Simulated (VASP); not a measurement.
# La7P8 (a cell with a defect) in VASP: further runs

One crystal, La7P8 (a cell with a defect), is run at these levels: PBE; tasks: single point.

All numbers are computed with VASP 6.6.1; they aren't measurements. Logs are shortened: lines on timing, memory, paths and dates and some standing lists are left out, and cuts for length are marked.

**1. The structure**

The cell holds a defect, 15 atoms: a = 8.546 Å, b = 8.546 Å, c = 8.546 Å, α = 60.00°, β = 60.00°, γ = 60.00°.

**2. Single point, PBE**

Contents of INCAR:

```
SYSTEM = La7P8
ALGO = Fast
EDIFF = 1E-6
ENCUT = 520
GGA = PE
ISIF = 2
ISMEAR = 0
LASPH = .TRUE.
LCHARG = .FALSE.
LREAL = Auto
LWAVE = .FALSE.
NBANDS = 72
NELM = 80
PREC = Accurate
SIGMA = 0.1
```

Contents of KPOINTS:

```
k-points
0
G
  2 2 2
  0 0 0
```

Contents of POSCAR:

```
La7P8
1.0
    0.0000000000      6.0430460000      6.0430460000
    6.0430460000      0.0000000000      6.0430460000
    6.0430460000      6.0430460000      0.0000000000
La P
7 8
Direct
   -0.0003089502      0.0007241381      0.0002842937
   -0.0004810488      0.0010493053      0.5002166126
   -0.0004257787      0.5010380527      0.0002247211
   -0.0006572844      0.5009741776      0.5005646159
    0.4994990937      0.0010125688      0.0004160154
    0.4995307830      0.0009957727      0.5002714691
    0.4995365748      0.5008900313      0.5002153715
    0.2400816575      0.2418286242      0.2595968159
    0.2495911830      0.2511883908      0.7500546910
    0.2401391616      0.7604752636      0.2594974455
    0.2403441907      0.7603852428      0.7406733293
    0.7590522230      0.2416552017      0.2594192564
    0.7588604323      0.2417589573      0.7407880893
    0.7496417370      0.7511651409      0.2499884164
    0.7587731419      0.7605187847      0.7408863014
```

Potentials or basis: VASP PAW PBE potentials, release 64 (La, P).

Launch:

```console
> cat potpaw_PBE.64/La/POTCAR potpaw_PBE.64/P/POTCAR > POTCAR
> mpirun -np 1 vasp_std > vasp.out
```

OUTCAR:

```text
SYSTEM = La7P8
   EDIFF = 1E-6
   ENCUT = 520
   GGA = PE
   ISIF = 2
   ISMEAR = 0
   LASPH = .TRUE.
   LREAL = Auto
   NELM = 80
   PREC = Accurate

 ion  position               nearest neighbor table
   1  1.000  0.001  0.000-  14 3.02  10 3.02  11 3.02   9 3.02  12 3.02  13 3.03
   2  1.000  0.001  0.500-  12 2.91  15 2.91  13 2.91  11 2.91  10 2.91   8 2.91
   3  1.000  0.501  0.000-  14 3.02   9 3.02   8 3.02  12 3.02  11 3.02  15 3.02
   4  0.999  0.501  0.501-   9 3.02  13 3.02  15 3.02  14 3.02   8 3.02  10 3.03
   5  0.499  0.001  0.000-  14 3.02  10 3.02   9 3.02   8 3.02  15 3.02  13 3.02
   6  0.500  0.001  0.500-   9 3.02  14 3.02  11 3.02  15 3.02   8 3.02  12 3.02
   7  0.500  0.501  0.500-   9 3.02  13 3.02  11 3.02  14 3.02  12 3.02  10 3.02
   8  0.240  0.242  0.260-   2 2.91   3 3.02   5 3.02   4 3.02   6 3.02
   9  0.250  0.251  0.750-   7 3.02   4 3.02   6 3.02   3 3.02   5 3.02   1 3.02
  10  0.240  0.760  0.259-   2 2.91   1 3.02   5 3.02   7 3.02   4 3.03
  11  0.240  0.760  0.741-   2 2.91   6 3.02   7 3.02   1 3.02   3 3.02
  12  0.759  0.242  0.259-   2 2.91   3 3.02   7 3.02   1 3.02   6 3.02
  13  0.759  0.242  0.741-   2 2.91   4 3.02   7 3.02   5 3.02   1 3.03
  14  0.750  0.751  0.250-   1 3.02   5 3.02   3 3.02   6 3.02   4 3.02   7 3.02
  15  0.759  0.761  0.741-   2 2.91   6 3.02   4 3.02   5 3.02   3 3.02

  LATTYP: Found a face centered cubic cell.
 ALAT       =    12.0860920000

  Lattice vectors:

 A1 = (   0.0000000000,   6.0430460000,   6.0430460000)
 A2 = (   6.0430460000,   0.0000000000,   6.0430460000)
 A3 = (   6.0430460000,   6.0430460000,   0.0000000000)

Analysis of symmetry for initial positions (statically):
=====================================================================
 Subroutine PRICEL returns:
 Original cell was already a primitive cell.

 Routine SETGRP: Setting up the symmetry group for a
 face centered cubic supercell.

 Subroutine GETGRP returns: Found  1 space group operations
 (whereof  1 operations were pure point group operations)
 out of a pool of 48 trial point group operations.

The static configuration has the point symmetry C_1 .

Analysis of symmetry for dynamics (positions and initial velocities):
=====================================================================
 Subroutine PRICEL returns:
 Original cell was already a primitive cell.

 Routine SETGRP: Setting up the symmetry group for a
 face centered cubic supercell.

 Subroutine GETGRP returns: Found  1 space group operations
 (whereof  1 operations were pure point group operations)
 out of a pool of 48 trial point group operations.

The dynamic configuration has the point symmetry C_1 .

 Subroutine INISYM returns: Found  1 space group operations
 (whereof  1 operations are pure point group operations),
 and found     1 'primitive' translations

----------------------------------------------------------------------------------------

                                     Primitive cell

  volume of cell :     441.3648

  direct lattice vectors                    reciprocal lattice vectors
     0.000000000  6.043046000  6.043046000    -0.082739731  0.082739731  0.082739731
     6.043046000  0.000000000  6.043046000     0.082739731 -0.082739731  0.082739731
     6.043046000  6.043046000  0.000000000     0.082739731  0.082739731 -0.082739731

  length of vectors
     8.546157611  8.546157611  8.546157611     0.143309418  0.143309418  0.143309418

  position of ions in fractional coordinates (direct lattice)
     0.999691050  0.000724138  0.000284294
     0.999518951  0.001049305  0.500216613
     0.999574221  0.501038053  0.000224721
     0.999342716  0.500974178  0.500564616
     0.499499094  0.001012569  0.000416015
     0.499530783  0.000995773  0.500271469
     0.499536575  0.500890031  0.500215371
     0.240081657  0.241828624  0.259596816
     0.249591183  0.251188391  0.750054691
     0.240139162  0.760475264  0.259497446
     0.240344191  0.760385243  0.740673329
     0.759052223  0.241655202  0.259419256
     0.758860432  0.241758957  0.740788089
     0.749641737  0.751165141  0.249988416
     0.758773142  0.760518785  0.740886301

  ion indices of the primitive-cell ions
   primitive index   ion index
                 1           1
                 2           2
                 3           3
                 4           4
                 5           5
                 6           6
                 7           7
                 8           8
                 9           9
                10          10
                11          11
                12          12
                13          13
                14          14
                15          15

----------------------------------------------------------------------------------------

 KPOINTS: k-points

Automatic generation of k-mesh.
 Grid dimensions read from file:
 generate k-points for:    2    2    2

 Generating k-lattice:

  Cartesian coordinates                     Fractional coordinates (reciprocal lattice)
    -0.041369865  0.041369865  0.041369865     0.500000000  0.000000000  0.000000000
     0.041369865 -0.041369865  0.041369865     0.000000000  0.500000000  0.000000000
     0.041369865  0.041369865 -0.041369865     0.000000000  0.000000000  0.500000000

  Length of vectors
     0.071654709  0.071654709  0.071654709

  Shift w.r.t. Gamma in fractional coordinates (k-lattice)
     0.000000000  0.000000000  0.000000000

 Subroutine IBZKPT returns following result:
 ===========================================

 Found      8 irreducible k-points:

 Following reciprocal coordinates:
            Coordinates               Weight
  0.000000  0.000000  0.000000      1.000000
  0.500000  0.000000  0.000000      1.000000
  0.000000  0.500000  0.000000      1.000000
  0.000000  0.000000  0.500000      1.000000
  0.500000  0.500000  0.500000      1.000000
  0.500000  0.500000  0.000000      1.000000
  0.000000  0.500000  0.500000      1.000000
  0.500000  0.000000  0.500000      1.000000
   k-points           NKPTS =      8   k-points in BZ     NKDIM =      8   number of bands    NBANDS=     72
   number of dos      NEDOS =    301   number of ions     NIONS =     15
   total plane-waves  NPLWV = 262144
   dimension x,y,z NGX =    64 NGY =   64 NGZ =   64
   dimension x,y,z NGXF=   128 NGYF=  128 NGZF=  128
   ions per type =               7   8
   NGX,Y,Z   is equivalent  to a cutoff of  12.45, 12.45, 12.45 a.u.
   NGXF,Y,Z  is equivalent  to a cutoff of  24.90, 24.90, 24.90 a.u.
 SYSTEM =  La7P8
   PREC   = accura    normal or accurate (medium, high low for compatibility)
   ISTART =      0    job   : 0-new  1-cont  2-samecut
   ICHARG =      2    charge: 1-file 2-atom 10-const
   ISPIN  =      1    spin polarized calculation?
   LNONCOLLINEAR =      F non collinear calculations
   LSORBIT =      F    spin-orbit coupling
   LASPH  =      T    aspherical Exc in radial PAW
   ENCUT  =  520.0 eV  38.22 Ry    6.18 a.u.  15.89 15.89 15.89*2*pi/ulx,y,z
   NELM   =     80;   NELMIN=  2; NELMDL= -5     # of ELM steps
   EDIFF  = 0.1E-05   stopping-criterion for ELM
   LREAL  =      T    real-space projection
   EDIFFG = 0.1E-04   stopping-criterion for IOM
   NSW    =      0    number of steps for IOM
   IBRION =     -1    ionic relax: 0-MD 1-quasi-New 2-CG
   NFREE  =      0    steps in history (QN), initial steepest desc. (CG)
   ISIF   =      2    stress and relaxation
   ISYM   =      2    0-nonsym 1-usesym 2-fastsym
   POTIM  = 0.5000    time-step for ionic-motion
   TEBEG  =    0.0;   TEEND  =   0.0 temperature during run
   PSTRESS=    0.0 pullay stress
   NELECT =     117.0000    total number of electrons
   NUPDOWN=      -1.0000    fix difference up-down
   EMIN   =  10.00;   EMAX   =-10.00  energy-range for DOS
   EFERMI =   0.00;   METHOD = LEGACY
   ISMEAR =     0;   SIGMA  =   0.10  broadening in eV -4-tet -1-fermi 0-gaus
   EFERMI_NEDOS =   21; number of points for ismear=-14 and -15
   IALGO  =     68    algorithm
   IMIX   =      4    mixing-type and parameters
     AMIX     =   0.40;   BMIX     =  1.00
     AMIX_MAG =   1.60;   BMIX_MAG =  1.00
  volume/ion in A,a.u.               =      29.42       198.57
  Fermi-wavevector in a.u.,A,eV,Ry     =   1.051649  1.987329 15.047581  1.105966
  Thomas-Fermi vector in A             =   2.186701
   LORBIT       =      0    0 simple, 1 ext, 2 COOP (PROOUT), +10 PAW based schemes
   GGA     = PE    functional components
   LHFCALC =     F    Hartree Fock is set to
   AEXX    =    0.0000 exact exchange contribution
   IVDW    =     0    specifies the selected vdW correction
   LEPSILON=     F    determine dielectric tensor
   LRPA    =     F    only Hartree local field effects (RPA)
 non-spin polarized calculation
 RMM-DIIS sequential band-by-band and
 Gauss-broadening in eV      SIGMA  =   0.10
  energy-cutoff  :      520.00
  volume of cell :      441.36
 maximum number of plane-waves:     11935
 NGX is ok and might be reduce to    64
   NGX = 31   NGY = 31   NGZ = 31

 number of electron     116.9999993 magnetization

 Free energy of the ion-electron system (eV)
  ---------------------------------------------------
  ext. energy  EPLUGINS =         0.00000000
  ---------------------------------------------------
  free energy    TOTEN  =       -95.53549643 eV

  energy without entropy =      -95.48475002  energy(sigma->0) =      -95.51012323

 E-fermi :   5.3754     XC(G=0):  -9.2061

 val. band max:        5.2866541304   @ k =   0.0000   0.0000   0.0000
 cond. band min:       5.5105393841   @ k =   0.0000   0.5000   0.0000
 fundamental gap:      0.2238852537
 Fermi energy:         5.3754072431

 k-point     1 :       0.0000    0.0000    0.0000
  band No.  band energies     occupation
      1     -26.4692      2.00000
      2     -26.4376      2.00000
      3     -26.4375      2.00000
      4     -26.4374      2.00000
      5     -26.4235      2.00000
      6     -26.4233      2.00000
[... 62 lines left out ...]
     69       7.9492      0.00000
     70       8.1196      0.00000

 k-point     2 :       0.5000    0.0000    0.0000
  band No.  band energies     occupation
      1     -26.4534      2.00000
      2     -26.4531      2.00000
      3     -26.4307      2.00000
      4     -26.4306      2.00000
      5     -26.4304      2.00000
      6     -26.4302      2.00000
[... 62 lines left out ...]
     69       7.9337      0.00000
     70       7.9340      0.00000

 k-point     3 :       0.0000    0.5000    0.0000
  band No.  band energies     occupation
      1     -26.4533      2.00000
      2     -26.4532      2.00000
      3     -26.4307      2.00000
      4     -26.4306      2.00000
      5     -26.4305      2.00000
      6     -26.4301      2.00000
[... 354 lines left out ...]
     69       7.8025      0.00000
     70       7.9289      0.00000

 k-point     8 :       0.5000    0.0000    0.5000
  band No.  band energies     occupation
      1     -26.4532      2.00000
      2     -26.4385      2.00000
      3     -26.4380      2.00000
      4     -26.4378      2.00000
      5     -26.4377      2.00000
      6     -26.4231      2.00000
[... 62 lines left out ...]
     69       7.8039      0.00000
     70       7.9279      0.00000
 [bands above 70 left out]

------------------------ aborting loop because EDIFF is reached ----------------------------------------

  FORCE on cell =-STRESS in cart. coord.  units (eV):
  Direction    XX          YY          ZZ          XY          YZ          ZX
  --------------------------------------------------------------------------------------
  -------------------------------------------------------------------------------------
  Total        0.6529560      0.6636888      0.6591603      0.0032991      0.0021388     -0.0058163
  in kB        2.3702645      2.4092250      2.3927864      0.0119758      0.0077640     -0.0211135
  external PRESSURE =       2.3907586 kB  Pullay stress =       0.0000000 kB

 VOLUME and BASIS-vectors are now :
 -----------------------------------------------------------------------------
  energy-cutoff  :      520.00
  volume of cell :      441.36
      direct lattice vectors                 reciprocal lattice vectors
     0.000000000  6.043046000  6.043046000    -0.082739731  0.082739731  0.082739731
     6.043046000  0.000000000  6.043046000     0.082739731 -0.082739731  0.082739731
     6.043046000  6.043046000  0.000000000     0.082739731  0.082739731 -0.082739731

 POSITION                                       TOTAL-FORCE (eV/Angst)
 -----------------------------------------------------------------------------------
      0.00609      6.04290      6.04555         0.005842     -0.001912      0.000688
      3.02917      9.06297      6.04648         0.000599      0.000801      0.000810
      3.02915      6.04183      9.06827         0.000664      0.001803     -0.002446
      6.05234      9.06401      9.06648        -0.002439     -0.001266      0.001434
      0.00863      3.02101      3.02462        -0.001553     -0.001496      0.001894
      3.02918      6.04185      3.02471         0.001697      0.000136      0.000523
      6.04973      6.04155      6.04562         0.002393     -0.001948      0.001476
      3.03014      3.01958      2.91221         0.000505     -0.000348     -0.003630
      6.05056      6.04091      3.02623        -0.001643      0.000258     -0.001375
      6.16374      3.01933      6.04676         0.001807      0.002647     -0.000755
      9.07097      5.92833      6.04745        -0.001577     -0.004024     -0.000123
      3.02802      6.15467      6.04732        -0.000442      0.003569      0.000723
      5.93758      9.06244      6.04679        -0.005916      0.000752      0.000197
      6.05002      6.04081      9.06945         0.001316      0.001274     -0.002777
      9.07306      9.06251      9.18115        -0.001252     -0.000247      0.003361
 -----------------------------------------------------------------------------------
    total drift:                                0.002373     -0.000172     -0.006463

  FREE ENERGIE OF THE ION-ELECTRON SYSTEM (eV)
  ---------------------------------------------------
  free  energy   TOTEN  =       -95.5354964284 eV

  energy  without entropy=      -95.4847500249  energy(sigma->0) =      -95.51012323
```

Run time: 28 min. Hardware: 1 thread of Intel Xeon 6975P-C (Granite Rapids), shared host; peak memory 0.68 GiB.

Results:

* Free energy: -95.5355 eV
* Pressure: 0.2 GPa
* Largest force: 0.006 eV/Å
* Band gap on the k mesh: none (metal or under the smearing width)

Forces in eV/Å, atoms in the order of the input:
```
La   0.006 -0.002  0.001
La   0.001  0.001  0.001
La   0.001  0.002 -0.002
La  -0.002 -0.001  0.001
La  -0.002 -0.001  0.002
La   0.002  0.000  0.001
La   0.002 -0.002  0.001
P    0.001  0.000 -0.004
P   -0.002  0.000 -0.001
P    0.002  0.003 -0.001
P   -0.002 -0.004  0.000
P    0.000  0.004  0.001
P   -0.006  0.001  0.000
P    0.001  0.001 -0.003
P   -0.001  0.000  0.003
```

Levels at points of the mesh, in eV from the Fermi level:
```
           k point  band 54  band 55  band 56  band 57  band 58  band 59  band 60  band 61  band 62  band 63
(0.00, 0.00, 0.00)    -0.10    -0.09    -0.09    -0.09     0.22     0.22     0.22     0.37     0.37     0.37
(0.50, 0.00, 0.00)    -1.00    -0.95    -0.94    -0.89    -0.89     0.14     0.14     1.62     1.69     1.69
(0.00, 0.50, 0.00)    -1.00    -0.95    -0.94    -0.89    -0.89     0.14     0.14     1.62     1.69     1.69
(0.00, 0.00, 0.50)    -1.00    -0.95    -0.94    -0.89    -0.89     0.14     0.14     1.62     1.69     1.69
(0.50, 0.50, 0.50)    -1.00    -0.95    -0.94    -0.89    -0.89     0.14     0.14     1.62     1.69     1.69
(0.50, 0.50, 0.00)    -0.77    -0.64    -0.64    -0.11    -0.11    -0.11    -0.11     0.67     1.53     2.33
(0.00, 0.50, 0.50)    -0.77    -0.64    -0.64    -0.11    -0.11    -0.11    -0.11     0.67     1.53     2.34
(0.50, 0.00, 0.50)    -0.77    -0.64    -0.64    -0.11    -0.11    -0.11    -0.11     0.67     1.53     2.34
```

Caveat: the k mesh is coarse (spacing up to 0.45 Å⁻¹), so the values aren't converged. The run has no spin-orbit coupling, so splittings on La are missing.

**3. Single point, PBE**

Contents of INCAR:

```
SYSTEM = La7P8
PREC     = Accurate       ! precision mode
ENCUT    = 520            ! plane-wave cutoff, eV
EDIFF    = 1E-6           ! SCF threshold, eV
ISMEAR   = 0              ! smearing method
SIGMA    = 0.1            ! smearing width, eV
LREAL    = Auto         
LASPH    = .TRUE.         ! aspherical terms in the spheres
NELM     = 80             ! most SCF steps
ALGO     = Fast           ! electronic algorithm
ISIF     = 2              ! what is computed and relaxed
LWAVE    = .FALSE.        ! write WAVECAR
LCHARG   = .FALSE.        ! write CHGCAR
GGA      = PE             ! functional
NBANDS   = 72             ! bands
```

Contents of KPOINTS:

```
Automatic mesh
0
G
  2 2 2
  0 0 0
```

Contents of POSCAR:

```
La7P8
1.0
    0.0000000000      6.0430460000      6.0430460000
    6.0430460000      0.0000000000      6.0430460000
    6.0430460000      6.0430460000      0.0000000000
La P
7 8
Direct
    0.0044582649     -0.0188303217      0.0079560043
    0.0100757135      0.0010640329      0.5001014389
   -0.0705919664      0.5010424379      0.0001342866
    0.0044438682      0.5089023813      0.4802385254
    0.4924282390      0.0209168522     -0.0077142388
    0.4853582945      0.0010182779      0.5001442154
    0.4924290664      0.4932091366      0.5199949661
    0.2389700492      0.2548891734      0.2462865581
    0.2321591628      0.2552591028      0.7542940266
    0.2646815861      0.7544132545      0.2534377531
    0.2389620235      0.7472270607      0.7539316265
    0.7527697952      0.2147522127      0.2864006827
    0.7713711761      0.2477278015      0.7467514727
    0.7405408630      0.7468767406      0.2459141466
    0.7527767454      0.7873412680      0.7138485294
```

Potentials or basis: VASP PAW PBE potentials, release 64 (La, P).

Launch:

```console
> cat potpaw_PBE.64/La/POTCAR potpaw_PBE.64/P/POTCAR > POTCAR
> mpirun -np 1 vasp_std > vasp.out
```

Wall time 26 min (1 thread of Intel Xeon 6975P-C (Granite Rapids), shared host); peak memory 0.68 GiB.

It converged, with:

| Property | Result |
| --- | --- |
| Free energy | -95.0803 eV |
| Pressure | 0.0 GPa |
| Largest force | 1.068 eV/Å |
| Band gap on the k mesh | none (metal or under the smearing width) |

Forces in eV/Å, atoms in the order of the input:
```
La   0.072 -0.102  0.022
La   0.000 -0.109 -0.109
La   0.000  0.754  0.756
La   0.072  0.023 -0.101
La  -0.073  0.021 -0.102
La   0.001  0.017  0.018
La  -0.073 -0.102  0.021
P   -0.002 -0.149 -0.131
P   -0.119  0.059  0.058
P    0.127 -0.117 -0.117
P    0.000 -0.131 -0.149
P    0.000 -0.238  0.130
P   -0.128 -0.116 -0.118
P    0.123  0.059  0.059
P   -0.001  0.130 -0.236
```

Stress tensor (GPa, compression positive):
```
-0.40  0.00  0.00
 0.00  0.17 -0.26
 0.00 -0.26  0.17
```

Levels at points of the mesh, in eV from the Fermi level:
```csv
k point,band 54,band 55,band 56,band 57,band 58,band 59,band 60,band 61,band 62,band 63
"(0.00, 0.00, 0.00)",-0.16,-0.16,-0.13,-0.09,0.10,0.14,0.17,0.39,0.58,0.75
"(0.50, 0.00, 0.00)",-0.92,-0.87,-0.84,-0.78,-0.70,0.08,0.08,1.58,1.62,1.67
"(0.00, 0.50, 0.00)",-0.91,-0.89,-0.79,-0.73,-0.68,0.05,0.24,1.48,1.56,1.61
"(0.00, 0.00, 0.50)",-0.91,-0.89,-0.79,-0.73,-0.68,0.05,0.24,1.48,1.56,1.61
"(0.50, 0.50, 0.50)",-0.92,-0.87,-0.84,-0.78,-0.70,0.08,0.08,1.58,1.62,1.67
"(0.50, 0.50, 0.00)",-0.76,-0.59,-0.48,-0.19,-0.15,-0.12,0.07,0.75,1.41,2.23
"(0.00, 0.50, 0.50)",-0.70,-0.67,-0.57,-0.28,-0.15,-0.14,-0.12,0.83,1.81,2.23
"(0.50, 0.00, 0.50)",-0.76,-0.59,-0.48,-0.19,-0.15,-0.12,0.07,0.75,1.41,2.23
```

Caveat: the k mesh is coarse (spacing up to 0.45 Å⁻¹), so the values aren't converged. Spin-orbit coupling is left out, which matters for the levels of La.
